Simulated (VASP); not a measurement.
# CaO (Immm) in VASP: notebook

CaO is run at these levels: LDA; tasks: vibrations by perturbation theory.

Program: VASP 6.6.1. These are calculated values, not measurements. Logs are shortened: lines on timing, memory, paths and dates and some standing lists are left out, and cuts for length are marked.

**1. The cell of the first run**

The structure is orthorhombic, space group Immm (No. 71). The conventional cell has a = 3.229 Å, b = 3.361 Å, c = 4.729 Å, α = 90.00°, β = 90.00°, γ = 90.00°. Within 3.1 Å of O (site symmetry mmm) lie 6 Ca at 2.33 to 2.36 Å. Ca (site symmetry mmm) has 6 O at 2.33 to 2.36 Å within 3.1 Å.

**2. Vibrations by perturbation theory, LDA (zone-centre modes at uniaxial strain -3.0 %)**

Contents of INCAR:

```
PREC = Accurate ; ENCUT = 520
EDIFF = 1E-8 ; ISMEAR = 0
SIGMA = 0.01 ; LREAL = False
LASPH = True ; NELM = 100
ALGO = Normal ; ISIF = 2
LWAVE = False ; LCHARG = False
IBRION = 8 ; NSW = 1
```

Contents of KPOINTS:

```
regular mesh
0
Gamma
  8 8 8
```

Contents of POSCAR:

```
CaO
1.0
   -0.0466347310      2.3297048666      2.3643986690
    2.3297048666     -0.0466347310      2.3643986690
    2.2830701356      2.2830701356      0.0000000000
O Ca
1 1
Direct
    0.5000000000      0.5000000000      0.5000000000
    0.0000000000      0.0000000000      0.0000000000
```

Potentials or basis: VASP PAW LDA potentials, release 64 (O, Ca_sv).

On the command line:

```console
> cat potpaw_LDA.64/O/POTCAR potpaw_LDA.64/Ca_sv/POTCAR > POTCAR
> mpirun -np 1 vasp_std > vasp.out
```

OUTCAR:

```text
PREC = Accurate
   ENCUT = 520
   EDIFF = 1E-8
   ISMEAR = 0
   LREAL = False
   LASPH = True
   NELM = 100
   ISIF = 2
   IBRION = 8
   NSW = 1

 ion  position               nearest neighbor table
   1  0.500  0.500  0.500-   2 2.33   2 2.33   2 2.33   2 2.33   2 2.36   2 2.36
   2  0.000  0.000  0.000-   1 2.33   1 2.33   1 2.33   1 2.33   1 2.36   1 2.36

  LATTYP: Found a body centered orthorhombic cell.
 ALAT       =     3.2287487496
 B/A-ratio  =     1.0408526486
 C/A-ratio  =     1.4645913029

  Lattice vectors:

 A1 = (   0.0466347310,  -2.3297048666,  -2.3643986690)
 A2 = (  -0.0466347310,   2.3297048666,  -2.3643986690)
 A3 = (   2.3297048666,  -0.0466347310,   2.3643986690)

Analysis of symmetry for initial positions (statically):
=====================================================================
 Subroutine PRICEL returns:
 Original cell was already a primitive cell.

 Routine SETGRP: Setting up the symmetry group for a
 body centered orthorhombic supercell.

 Subroutine GETGRP returns: Found  8 space group operations
 (whereof  8 operations were pure point group operations)
 out of a pool of  8 trial point group operations.

The static configuration has the point symmetry D_2h.

Analysis of symmetry for dynamics (positions and initial velocities):
=====================================================================
 Subroutine PRICEL returns:
 Original cell was already a primitive cell.

 Routine SETGRP: Setting up the symmetry group for a
 body centered orthorhombic supercell.

 Subroutine GETGRP returns: Found  8 space group operations
 (whereof  8 operations were pure point group operations)
 out of a pool of  8 trial point group operations.

The dynamic configuration has the point symmetry D_2h.

 Subroutine INISYM returns: Found  8 space group operations
 (whereof  8 operations are pure point group operations),
 and found     1 'primitive' translations

[... 523 lines left out ...]

 VOLUME and BASIS-vectors are now :
 -----------------------------------------------------------------------------
  energy-cutoff  :      520.00
  volume of cell :       25.66
      direct lattice vectors                 reciprocal lattice vectors
    -0.046634731  2.329704867  2.364398669    -0.210407637  0.210407637  0.211470259
     2.329704867 -0.046634731  2.364398669     0.210407637 -0.210407637  0.211470259
     2.283070136  2.283070136  0.000000000     0.219003347  0.219003347 -0.211470259

 POSITION                                       TOTAL-FORCE (eV/Angst)
 -----------------------------------------------------------------------------------
      2.28307      2.28307      2.36440        -0.000000      0.000000      0.000000
      0.00000      0.00000      0.00000         0.000000     -0.000000     -0.000000
 -----------------------------------------------------------------------------------
    total drift:                                0.000000      0.000000      0.000000

  FREE ENERGIE OF THE ION-ELECTRON SYSTEM (eV)
  ---------------------------------------------------
  free  energy   TOTEN  =       -14.2011752687 eV

  energy  without entropy=      -14.2011752687  energy(sigma->0) =      -14.20117527

[... ionic steps 2 to 3 ...]

--------------------------------------- Ionic step        4  -------------------------------------------

------------------------ aborting loop because EDIFF is reached ----------------------------------------
[... 11 lines left out ...]
[... ionic steps 8 to 8 ...]

--------------------------------------- Ionic step        9  -------------------------------------------

 Free energy of the ion-electron system (eV)
  ---------------------------------------------------
  ---------------------------------------------------
  free energy    TOTEN  =        -0.38516881 eV

  energy without entropy =       -0.38516881

------------------------ aborting loop because EDIFF is reached ----------------------------------------

 INTERNAL STRAIN TENSOR  FOR ION    2  DIRECTION 3   (eV/Angst):
 -----------------------------------------------------------------------------
     0.00884 -0.00138  0.00000
    -0.00138  0.00884  0.00000
     0.00000  0.00000 -0.01742

 INTERNAL STRAIN TENSOR FOR ION    2 for displacements in x,y,z  (eV/Angst):
          X           Y           Z          XY          YZ          ZX
  --------------------------------------------------------------------------------
  x     0.00000     0.00000     0.00000     0.00000     0.00000     0.00000
  y     0.00000     0.00000     0.00000     0.00000     0.00000     0.00000
  z     0.00000     0.00000     0.00000     0.00000     0.00000     0.00000

 SECOND DERIVATIVES (NOT SYMMETRIZED)
 ------------------------------------
               1X          1Y          1Z          2X          2Y          2Z
  1X    -4.404815    0.116550   -0.000000    4.404815   -0.116550    0.000000
  1Y     0.116550   -4.404815   -0.000000   -0.116550    4.404815    0.000000
  1Z    -0.000000   -0.000000   -3.308516    0.000000    0.000000    3.308516
  2X     4.444988   -0.114156    0.000000   -4.444988    0.114156   -0.000000
  2Y    -0.114156    4.444988    0.000000    0.114156   -4.444988   -0.000000
  2Z     0.000000    0.000000    3.273775   -0.000000   -0.000000   -3.273775

 Eigenvectors and eigenvalues of the dynamical matrix
 ----------------------------------------------------

   1 f  =    9.842074 THz    61.839572 2PiTHz  328.296238 cm-1    40.703528 meV
             X         Y         Z           dx          dy          dz
      2.283070  2.283070  2.364399    -0.597069    0.597069    0.000000
      0.000000  0.000000  0.000000     0.378826   -0.378826   -0.000000
[... 21 lines left out ...]
   6 f/i=    0.021426 THz     0.134621 2PiTHz    0.714681 cm-1     0.088609 meV
             X         Y         Z           dx          dy          dz
      2.283070  2.283070  2.364399    -0.379037   -0.379037   -0.000000
      0.000000  0.000000  0.000000    -0.596935   -0.596935   -0.000000

--------------------------------------------------------------------------------------------------------

 ELASTIC MODULI CONTR FROM IONIC RELAXATION (kBar)
 Direction    XX          YY          ZZ          XY          YZ          ZX
 --------------------------------------------------------------------------------
 XX           0.0000      0.0000      0.0000      0.0000      0.0000      0.0000
 YY           0.0000      0.0000      0.0000      0.0000      0.0000      0.0000
 ZZ           0.0000      0.0000      0.0000      0.0000      0.0000      0.0000
 XY           0.0000      0.0000      0.0000      0.0000      0.0000      0.0000
 YZ           0.0000      0.0000      0.0000      0.0000      0.0000      0.0000
 ZX           0.0000      0.0000      0.0000      0.0000      0.0000      0.0000
 --------------------------------------------------------------------------------
```

OSZICAR:

```text
N       E                     dE             d eps       ncg     rms          rms(c)
DAV:   1     0.130762661672E+03    0.13076E+03   -0.87194E+03  2280   0.138E+03
DAV:   2    -0.935544163573E+01   -0.14012E+03   -0.13222E+03  2672   0.341E+02
DAV:   3    -0.157114994144E+02   -0.63561E+01   -0.63108E+01  2868   0.756E+01
DAV:   4    -0.159265266739E+02   -0.21503E+00   -0.21481E+00  3300   0.123E+01
[... 91 lines left out ...]
RMM:  10    -0.385171270772E+00   -0.36489E-05   -0.20042E-05  5278   0.755E-03    0.325E-04
RMM:  11    -0.385172481113E+00   -0.12103E-05   -0.11310E-05  5549   0.486E-03    0.397E-04
RMM:  12    -0.385171168362E+00    0.13128E-05   -0.83016E-06  4956   0.397E-03    0.348E-04
RMM:  13    -0.385168808427E+00    0.23599E-05   -0.51761E-06  4510   0.361E-03    0.375E-04
 Linear response finished
```

It took 4 min on 1 thread of AMD EPYC 9R45 (Zen 5), shared host; peak memory 0.24 GiB.

Results:

```
Highest phonon frequency at Γ, LO-TO splitting left out : 328 cm⁻¹
```

Phonon frequencies in cm⁻¹ (negative: imaginary):
```
              q point           frequencies
(0.000, 0.000, 0.000)  -1 -1 -1 280 320 328
```

Caveat: the cell differs from its parent crystal (zone-centre modes at uniaxial strain -3.0 %); the cell stands under pressure or tension, which shifts response properties.

**3. Vibrations by perturbation theory, LDA (zone-centre modes at uniaxial strain +3.0 %)**

Contents of INCAR:

```
PREC = Accurate
ENCUT = 520
EDIFF = 1E-8
ISMEAR = 0
SIGMA = 0.01
LREAL = False
LASPH = True
NELM = 60
ALGO = Normal
ISIF = 2
LWAVE = False
LCHARG = False
IBRION = 8
NSW = 1
```

KPOINTS is that of step 2.

Contents of POSCAR:

```
CaO
1.0
    0.0446570501      2.3796339186      2.3405315706
    2.3796339186      0.0446570501      2.3405315706
    2.4242909686      2.4242909686     -0.0000000001
O Ca
1 1
Direct
    0.5000000000      0.5000000000      0.5000000000
    0.0000000000      0.0000000000      0.0000000000
```

Potentials or basis: VASP PAW LDA potentials, release 64 (O, Ca_sv).

On the command line:

```console
> cat potpaw_LDA.64/O/POTCAR potpaw_LDA.64/Ca_sv/POTCAR > POTCAR
> mpirun -np 1 vasp_std > vasp.out
```

OUTCAR:

```text
PREC = Accurate
   ENCUT = 520
   EDIFF = 1E-8
   ISMEAR = 0
   LREAL = False
   LASPH = True
   NELM = 60
   ISIF = 2
   IBRION = 8
   NSW = 1

 ion  position               nearest neighbor table
   1  0.500  0.500  0.500-   2 2.34   2 2.34   2 2.38   2 2.38   2 2.38   2 2.38
   2  0.000  0.000  0.000-   1 2.34   1 2.34   1 2.38   1 2.38   1 2.38   1 2.38

  LATTYP: Found a body centered orthorhombic cell.
 ALAT       =     3.3021559553
 B/A-ratio  =     1.0382505289
 C/A-ratio  =     1.4175778506

  Lattice vectors:

 A1 = (   2.3796339185,   0.0446570500,  -2.3405315707)
 A2 = (  -2.3796339186,  -0.0446570501,  -2.3405315706)
 A3 = (   0.0446570501,   2.3796339186,   2.3405315706)

Analysis of symmetry for initial positions (statically):
=====================================================================
[... 604 lines left out ...]

 INTERNAL STRAIN TENSOR  FOR ION    2  DIRECTION 3   (eV/Angst):
 -----------------------------------------------------------------------------
     0.00773 -0.00073 -0.00000
    -0.00073  0.00773 -0.00000
    -0.00000 -0.00000 -0.01718

 INTERNAL STRAIN TENSOR FOR ION    2 for displacements in x,y,z  (eV/Angst):
          X           Y           Z          XY          YZ          ZX
  --------------------------------------------------------------------------------
  x     0.00000     0.00000     0.00000     0.00000     0.00000     0.00000
  y     0.00000     0.00000     0.00000     0.00000     0.00000     0.00000
  z     0.00000     0.00000     0.00000     0.00000     0.00000     0.00000

 SECOND DERIVATIVES (NOT SYMMETRIZED)
 ------------------------------------
               1X          1Y          1Z          2X          2Y          2Z
  1X    -3.050370   -0.053735   -0.000000    3.050370    0.053735    0.000000
  1Y    -0.053735   -3.050370   -0.000000    0.053735    3.050370    0.000000
  1Z    -0.000000   -0.000000   -4.251966    0.000000    0.000000    4.251966
  2X     3.179825    0.051079    0.000000   -3.179825   -0.051079   -0.000000
  2Y     0.051079    3.179825    0.000000   -0.051079   -3.179825   -0.000000
  2Z     0.000000    0.000000    4.295223   -0.000000   -0.000000   -4.295223

 Eigenvectors and eigenvalues of the dynamical matrix
 ----------------------------------------------------

   1 f  =    9.546835 THz    59.984532 2PiTHz  318.448132 cm-1    39.482519 meV
             X         Y         Z           dx          dy          dz
      2.424291  2.424291  2.340532     0.000000    0.000000    0.844164
      0.000000  0.000000  0.000000    -0.000000   -0.000000   -0.536085
[... 21 lines left out ...]
   6 f/i=    0.079161 THz     0.497385 2PiTHz    2.640538 cm-1     0.327385 meV
             X         Y         Z           dx          dy          dz
      2.424291  2.424291  2.340532     0.383559   -0.383559    0.000000
      0.000000  0.000000  0.000000     0.594039   -0.594039    0.000000

--------------------------------------------------------------------------------------------------------

 ELASTIC MODULI CONTR FROM IONIC RELAXATION (kBar)
 Direction    XX          YY          ZZ          XY          YZ          ZX
 --------------------------------------------------------------------------------
 XX           0.0000      0.0000      0.0000      0.0000      0.0000      0.0000
 YY           0.0000      0.0000      0.0000      0.0000      0.0000      0.0000
 ZZ           0.0000      0.0000      0.0000      0.0000      0.0000      0.0000
 XY           0.0000      0.0000      0.0000      0.0000      0.0000      0.0000
 YZ           0.0000      0.0000      0.0000      0.0000      0.0000      0.0000
 ZX           0.0000      0.0000      0.0000      0.0000      0.0000      0.0000
 --------------------------------------------------------------------------------
```

Run time: 3.9 min. Hardware: 1 thread of AMD EPYC 9R45 (Zen 5), shared host; peak memory 0.25 GiB.

Results:

```
Highest phonon frequency at Γ, LO-TO splitting left out : 318 cm⁻¹
```

Phonon frequencies in cm⁻¹ (negative: imaginary):
```tsv
q point	frequencies
(0.000, 0.000, 0.000)	-3 -2 -1 269 273 318
```

Caveat: the cell differs from its parent crystal (zone-centre modes at uniaxial strain +3.0 %).
